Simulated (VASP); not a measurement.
CaZn: single point with PBE

CaZn:

```
Ca Zn
1.0
    -5.30794    0.00091   -0.07290
     0.07244    3.69414    5.25256
    -0.07372    3.65413   -5.22451
Ca Zn
4 4
Direct
  0.21815 0.41318 0.63866
  0.25791 0.87815 0.12245
  0.76222 0.10926 0.87210
  0.74456 0.60186 0.38244
  0.69028 0.62312 0.89140
  0.76083 0.11462 0.38156
  0.31907 0.36734 0.08503
  0.24699 0.89247 0.62635
```

The cell comes from a database or a generator and needn't be the stable form of this composition.

The cell isn't the ideal one: all atoms moved at random, sigma 0.15 Å a component, cell strained at random, sigma 0.01.

```
Program             : VASP 6.6.1
Task                : single point
Functional          : PBE
Potentials or basis : VASP PAW PBE potentials, release 64 (Ca_sv, Zn)
Cutoff              : 520 eV
k mesh              : 5 × 5 × 5
Occupations         : fermi-dirac, width 0.05 eV
Spin                : no spin polarisation
```

| Quantity | Value |
| --- | --- |
| Pressure | 0.1 GPa |
| Largest force | 0.648 eV/Å |
| Band gap on the k mesh | none (metal or under the smearing width) |

Forces on the atoms (eV/Å):
```
Ca  -0.169 -0.615 -0.113
Ca   0.406  0.462 -0.121
Ca  -0.145 -0.043  0.083
Ca  -0.192  0.184  0.390
Zn  -0.518 -0.158 -0.118
Zn   0.204 -0.082 -0.047
Zn   0.577  0.207 -0.166
Zn  -0.164  0.045  0.091
```

Stress tensor (GPa, compression positive):
```
 0.05  0.31  0.07
 0.31  0.62 -0.37
 0.07 -0.37 -0.50
```

Levels at points of the mesh, in eV from the Fermi level:
```csv
k point,band 40,band 41,band 42,band 43,band 44,band 45,band 46,band 47,band 48,band 49
"(0.00, 0.00, 0.00)",-3.01,-1.19,-1.00,-0.35,-0.23,0.39,0.63,1.19,1.44,1.52
```

Run time: 12 min on 1 thread of Intel(R) Xeon(R) Platinum 8488C (Sapphire Rapids) (shared host), peak memory 0.63 GiB.
